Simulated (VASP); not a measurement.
# Lattice of CrB2 across functionals and dispersion corrections, part 4 of 8

Aim: relax CrB2 at several levels and hold each cell against experiment. The start is a cell from a database of measured crystal structures.

VASP 6.6.1, plane waves and PAW; the level of theory is named at each step.

Still holding for the runs below: A U on the itinerant d states of such a compound is hard to justify; it moves the bands at the Fermi level and favours large moments.

So far. Step 4 (Magnetic order: antiferromagnetic, q = (1/2, 1/2, 1/2)): The energy lies +17.9 meV an atom from the first pattern. The run ends antiferromagnetic with a largest moment of 2.69 μB, and the mesh shows no gap.

### Step 5. Magnetic order: antiferromagnetic, q = (1/2, 1/2, 0)

Level of this step: LDA, DFT+U (Cr d 4 eV), spin-polarised from an antiferromagnetic start; plane waves and PAW (Cr_pv, B) (VASP).

Next, a pattern with opposite moments, which needs a doubled cell; q is given in the reciprocal vectors of the primitive cell.

The input, INCAR:

```
SYSTEM = CrB2
PREC = Accurate
ENCUT = 420
EDIFF = 1E-06
NELM = 100
ISMEAR = -1
SIGMA = 0.05
LREAL = .FALSE.
ALGO = Normal
GGA = CA
NBANDS = 27
ISPIN = 2
MAGMOM = 3 -3 0 0 0 0
LDAU = .TRUE.
LDAUTYPE = 2
LDAUL = 2 -1
LDAUU = 4 0
LDAUJ = 0 0
LDAUPRINT = 1
LASPH = .TRUE.
LMAXMIX = 4
LORBIT = 11
LWAVE = .FALSE.
LCHARG = .FALSE.
KPAR = 8
ISIF = 2
```

The input, POSCAR:

```
CrB2
1.0
    5.9400000000      0.0000000000      0.0000000000
    1.4850000000      2.5720954492      0.0000000000
    0.0000000000      0.0000000000      3.0700000000
Cr B
2 4
Direct
    0.0000000000      0.0000000000      0.0000000000
    0.5000000000      0.0000000000      0.0000000000
    0.8333333333      0.6666666667      0.5000000000
    0.3333333333      0.6666666667      0.5000000000
    0.1666666667      0.3333333333      0.5000000000
    0.6666666667      0.3333333333      0.5000000000
```

The input, KPOINTS:

```
Automatic mesh
0
Gamma
9 9 7
0 0 0
```

Potentials, in the order of the species: Cr_pv and B (PBE family, release 64).

The run is started by

```
$ mpirun -np 8 vasp_std
```

Output:

```text
[... set-up lines as in an earlier step ...]
 entering main loop
       N       E                     dE             d eps       ncg     rms          rms(c)
DAV:   1     0.315545144881E+03    0.31555E+03   -0.16611E+04 10896   0.125E+03
DAV:   2    -0.351363575764E+02   -0.35068E+03   -0.33768E+03 10884   0.398E+02
DAV:   3    -0.551071058892E+02   -0.19971E+02   -0.19472E+02 13500   0.989E+01
DAV:   4    -0.555600269880E+02   -0.45292E+00   -0.44976E+00 13102   0.136E+01
DAV:   5    -0.555718447554E+02   -0.11818E-01   -0.11809E-01 14842   0.215E+00    0.346E+01
DAV:   6    -0.502031867944E+02    0.53687E+01   -0.13745E+02 12928   0.953E+01    0.280E+01
DAV:   7    -0.445130650763E+02    0.56901E+01   -0.46082E+01 12448   0.682E+01    0.875E+00
DAV:   8    -0.447732072731E+02   -0.26014E+00   -0.23176E+00 12967   0.961E+00    0.432E+00
DAV:   9    -0.449378144430E+02   -0.16461E+00   -0.86098E-01 14734   0.618E+00    0.223E+00
DAV:  10    -0.449391599785E+02   -0.13455E-02   -0.21877E-01 13428   0.376E+00    0.150E+00
DAV:  11    -0.449416838113E+02   -0.25238E-02   -0.23010E-02 13265   0.137E+00    0.690E-01
DAV:  12    -0.449448628341E+02   -0.31790E-02   -0.12035E-02 14948   0.798E-01    0.221E-01
DAV:  13    -0.449452897150E+02   -0.42688E-03   -0.13778E-03 12834   0.273E-01    0.143E-01
DAV:  14    -0.449454373649E+02   -0.14765E-03   -0.13097E-04 14536   0.920E-02    0.736E-02
DAV:  15    -0.449454917820E+02   -0.54417E-04   -0.49470E-05 14052   0.479E-02    0.326E-02
DAV:  16    -0.449455023268E+02   -0.10545E-04   -0.23202E-05 13942   0.338E-02    0.112E-02
DAV:  17    -0.449455034631E+02   -0.11363E-05   -0.40448E-06 10902   0.130E-02    0.557E-03
DAV:  18    -0.449455036481E+02   -0.18493E-06   -0.57548E-07  6918   0.509E-03
   1 F= -.44945504E+02 E0= -.44940864E+02  d E =-.927926E-02  mag=     0.0000
```

Run time: 43 s. Hardware: 8 MPI ranks of AMD EPYC 7R43, shared host; peak memory 1.8 GiB; 5.6 min of CPU time.

OUTCAR, selected parts (step 5):

```text
   k-points           NKPTS =    100   k-points in BZ     NKDIM =    100   number of bands    NBANDS=     27

   ENCUT  =  420.0 eV  30.87 Ry    5.56 a.u.   9.93  4.96  5.13*2*pi/ulx,y,z

   NELECT =      36.0000    total number of electrons

atom =   1  type =  1  l = 2

 onsite density matrix

spin component  1

  0.8023 -0.0000 -0.0219 -0.0000 -0.0394
 -0.0000  0.5112 -0.0000 -0.0252  0.0000
 -0.0219 -0.0000  0.8968 -0.0000  0.0126
 -0.0000 -0.0252 -0.0000  0.5403  0.0000
 -0.0394  0.0000  0.0126  0.0000  0.7568

spin component  2

  0.1770 -0.0000 -0.0234 -0.0000 -0.0291
 -0.0000  0.2420 -0.0000  0.0266  0.0000
 -0.0234 -0.0000  0.0922 -0.0000  0.0135
 -0.0000  0.0266 -0.0000  0.2113 -0.0000
 -0.0291  0.0000  0.0135 -0.0000  0.1434

 occupancies and eigenvectors

  o =  0.0855  v =  0.0000  0.0000  0.0000  0.0000  0.0000 -0.2100  0.0000 -0.9702  0.0000  0.1212      0.0000  0.0000  0.0000  0.0000  0.0000  0.0000  0.0000  0.0000  0.0000  0.0000
  o =  0.1267  v =  0.0000  0.0000  0.0000  0.0000  0.0000 -0.5000  0.0000  0.0000 -0.0000 -0.8660      0.0000  0.0000  0.0000  0.0000  0.0000  0.0000  0.0000  0.0000  0.0000  0.0000
  o =  0.1960  v =  0.0000  0.0000  0.0000  0.0000  0.0000  0.0000  0.5000 -0.0000 -0.8660 -0.0000      0.0000  0.0000  0.0000  0.0000  0.0000  0.0000  0.0000  0.0000  0.0000  0.0000
  o =  0.2005  v =  0.0000  0.0000  0.0000  0.0000  0.0000  0.8402 -0.0000 -0.2425  0.0000 -0.4851      0.0000  0.0000  0.0000  0.0000  0.0000  0.0000  0.0000  0.0000  0.0000  0.0000
  o =  0.2573  v =  0.0000  0.0000  0.0000  0.0000  0.0000 -0.0000  0.8660 -0.0000  0.5000  0.0000      0.0000  0.0000  0.0000  0.0000  0.0000  0.0000  0.0000  0.0000  0.0000  0.0000
  o =  0.4967  v = -0.0000  0.8660  0.0000  0.5000 -0.0000  0.0000  0.0000  0.0000  0.0000  0.0000      0.0000  0.0000  0.0000  0.0000  0.0000  0.0000  0.0000  0.0000  0.0000  0.0000
  o =  0.5548  v = -0.0000  0.5000  0.0000 -0.8660 -0.0000  0.0000  0.0000  0.0000  0.0000  0.0000      0.0000  0.0000  0.0000  0.0000  0.0000  0.0000  0.0000  0.0000  0.0000  0.0000
  o =  0.7340  v =  0.5000  0.0000  0.0000  0.0000  0.8660  0.0000  0.0000  0.0000  0.0000  0.0000      0.0000  0.0000  0.0000  0.0000  0.0000  0.0000  0.0000  0.0000  0.0000  0.0000
  o =  0.8171  v =  0.8256 -0.0000  0.3020 -0.0000 -0.4767  0.0000  0.0000  0.0000  0.0000  0.0000      0.0000  0.0000  0.0000  0.0000  0.0000  0.0000  0.0000  0.0000  0.0000  0.0000
  o =  0.9048  v = -0.2615 -0.0000  0.9533 -0.0000  0.1510  0.0000  0.0000  0.0000  0.0000  0.0000      0.0000  0.0000  0.0000  0.0000  0.0000  0.0000  0.0000  0.0000  0.0000  0.0000

atom =   2  type =  1  l = 2

 onsite density matrix

spin component  1

  0.1770 -0.0000 -0.0234 -0.0000 -0.0291
 -0.0000  0.2420 -0.0000  0.0266  0.0000
 -0.0234 -0.0000  0.0922 -0.0000  0.0135
 -0.0000  0.0266 -0.0000  0.2113  0.0000
 -0.0291  0.0000  0.0135  0.0000  0.1434

spin component  2

 occupancies and eigenvectors

  o =  0.0855  v = -0.2100 -0.0000 -0.9702  0.0000  0.1212  0.0000  0.0000  0.0000  0.0000  0.0000      0.0000  0.0000  0.0000  0.0000  0.0000  0.0000  0.0000  0.0000  0.0000  0.0000
  o =  0.1267  v = -0.5000 -0.0000  0.0000  0.0000 -0.8660  0.0000  0.0000  0.0000  0.0000  0.0000      0.0000  0.0000  0.0000  0.0000  0.0000  0.0000  0.0000  0.0000  0.0000  0.0000
  o =  0.1960  v = -0.0000  0.5000  0.0000 -0.8660  0.0000  0.0000  0.0000  0.0000  0.0000  0.0000      0.0000  0.0000  0.0000  0.0000  0.0000  0.0000  0.0000  0.0000  0.0000  0.0000
  o =  0.2005  v =  0.8402  0.0000 -0.2425 -0.0000 -0.4851  0.0000  0.0000  0.0000  0.0000  0.0000      0.0000  0.0000  0.0000  0.0000  0.0000  0.0000  0.0000  0.0000  0.0000  0.0000
  o =  0.2573  v =  0.0000  0.8660 -0.0000  0.5000 -0.0000  0.0000  0.0000  0.0000  0.0000  0.0000      0.0000  0.0000  0.0000  0.0000  0.0000  0.0000  0.0000  0.0000  0.0000  0.0000
  o =  0.4967  v =  0.0000  0.0000  0.0000  0.0000  0.0000 -0.0000 -0.8660  0.0000 -0.5000 -0.0000      0.0000  0.0000  0.0000  0.0000  0.0000  0.0000  0.0000  0.0000  0.0000  0.0000
  o =  0.5548  v =  0.0000  0.0000  0.0000  0.0000  0.0000 -0.0000 -0.5000  0.0000  0.8660 -0.0000      0.0000  0.0000  0.0000  0.0000  0.0000  0.0000  0.0000  0.0000  0.0000  0.0000
  o =  0.7340  v =  0.0000  0.0000  0.0000  0.0000  0.0000  0.5000 -0.0000  0.0000  0.0000  0.8660      0.0000  0.0000  0.0000  0.0000  0.0000  0.0000  0.0000  0.0000  0.0000  0.0000
  o =  0.8171  v =  0.0000  0.0000  0.0000  0.0000  0.0000  0.8256  0.0000  0.3020 -0.0000 -0.4767      0.0000  0.0000  0.0000  0.0000  0.0000  0.0000  0.0000  0.0000  0.0000  0.0000
  o =  0.9048  v =  0.0000  0.0000  0.0000  0.0000  0.0000 -0.2615 -0.0000  0.9533  0.0000  0.1510      0.0000  0.0000  0.0000  0.0000  0.0000  0.0000  0.0000  0.0000  0.0000  0.0000

 E-fermi :  10.0084

 spin component 1
 k-point     1 :       0.0000    0.0000    0.0000
  band No.  band energies     occupation
    ...
     13       6.1585      1.00000
     14       6.2255      1.00000
     15       7.3894      1.00000
     16       8.1760      1.00000
     17       9.0227      1.00000
     18      10.3716      0.00070
     19      10.6221      0.00000
     20      11.3339      0.00000
     21      11.7731      0.00000
     22      13.4492      0.00000
    ...

 k-point     2 :       0.1111    0.0000    0.0000
  band No.  band energies     occupation
    ...
     13       6.1441      1.00000
     14       6.3382      1.00000
     15       7.3697      1.00000
     16       8.1861      1.00000
     17       9.0240      1.00000
     18      10.2818      0.00420
     19      10.6982      0.00000
     20      11.1292      0.00000
     21      11.7707      0.00000
     22      13.3052      0.00000
    ...

  Total       -0.2700570      0.5151310      2.0123458      0.6799928     -0.0000000      0.0000000
  in kB       -9.2247393     17.5960990     68.7386963     23.2275273     -0.0000000      0.0000000
  external PRESSURE =      25.7033520 kB  Pullay stress =       0.0000000 kB

 POSITION                                       TOTAL-FORCE (eV/Angst)
 -----------------------------------------------------------------------------------
      0.00000      0.00000      0.00000        -0.000000     -0.000000     -0.000000
      2.97000      0.00000      0.00000        -0.000000     -0.000000      0.000000
      5.94000      1.71473      1.53500         0.291344     -0.168207      0.000000
      2.97000      1.71473      1.53500         0.291344     -0.168207     -0.000000
      1.48500      0.85737      1.53500        -0.291344      0.168207     -0.000000
      4.45500      0.85737      1.53500        -0.291344      0.168207      0.000000
 -----------------------------------------------------------------------------------
    total drift:                               -0.000000      0.000000     -0.000000

  FREE ENERGIE OF THE ION-ELECTRON SYSTEM (eV)
  ---------------------------------------------------
  free  energy   TOTEN  =       -44.9455036481 eV

  energy  without entropy=      -44.9362243916  energy(sigma->0) =      -44.94086402

 magnetization (x)
# of ion       s       p       d       tot
------------------------------------------
    1        0.021   0.028   2.634   2.683
    2       -0.021  -0.028  -2.634  -2.683
    3       -0.004  -0.024   0.000  -0.028
    4        0.004   0.024   0.000   0.028
    5       -0.004  -0.024   0.000  -0.028
    6        0.004   0.024   0.000   0.028
--------------------------------------------------
tot          0.000   0.000   0.000   0.000

[... 1 part as in an earlier step ...]

[... 14 further parts left out ...]
```

At this level the cell is under a pressure of 2.6 GPa, so at these settings it is away from equilibrium.

This step gave:

```yaml
irreducible_k_points: 100
free_energy_toten: -44.95 eV
energy_at_zero_smearing: -44.94 eV
fermi_energy: 10.01 eV
pressure: 2.570 GPa
```

Force by atom:

```csv
atom,x (eV/Å),y (eV/Å),z (eV/Å),size
Cr1,0.000,0.000,0.000,0.000
Cr2,0.000,0.000,0.000,0.000
B3,0.291,-0.168,0.000,0.336
B4,0.291,-0.168,0.000,0.336
B5,-0.291,0.168,0.000,0.336
B6,-0.291,0.168,0.000,0.336
```

The energy lies -3.5 meV an atom from the first pattern. The run ends antiferromagnetic with a largest moment of 2.68 μB, and the mesh shows no gap.

### Step 6. The orders side by side

This step: collinear orders at LDA, DFT+U (Cr d 4 eV); plane waves and PAW (VASP 6.6.1).

No new run; the numbers come from the runs before.

Patterns, by row:

```csv
start,atoms,energy less that of the first (meV/atom),largest site moment (μB),end state
ferromagnetic,3,0,2.58,ferromagnetic
"antiferromagnetic, q = (0, 0, 1/2)",6,-11.5,2.76,antiferromagnetic
"antiferromagnetic, q = (1/2, 1/2, 1/2)",6,17.9,2.69,antiferromagnetic
"antiferromagnetic, q = (1/2, 1/2, 0)",6,-3.5,2.68,antiferromagnetic
```

The session goes on in the lowest magnetic state found: antiferromagnetic, q = (0, 0, 1/2). The next one lies 8.0 meV an atom higher. The search used LDA + U; the runs below name their own level.

[end of part 4 of 8]

[Lines on the potential files, build, host, timing and source positions are cut from VASP's logs without a mark.]

[Logs are printed without paths, hosts, clocks, repeated set-up lines and the standing remarks that a program may print on its own settings, such as how far it seeks lower states.]

[Hosts, paths, dates, database ids (printed as entryN), source tags and the programs' standing remarks are cut or masked in the printed files.]

[A measured line is paired with the nearest computed mode of its activity, which favours agreement.]

[In band tables of VASP the shares of atoms and orbitals are scaled to a sum of 1 inside the atoms' spheres.]
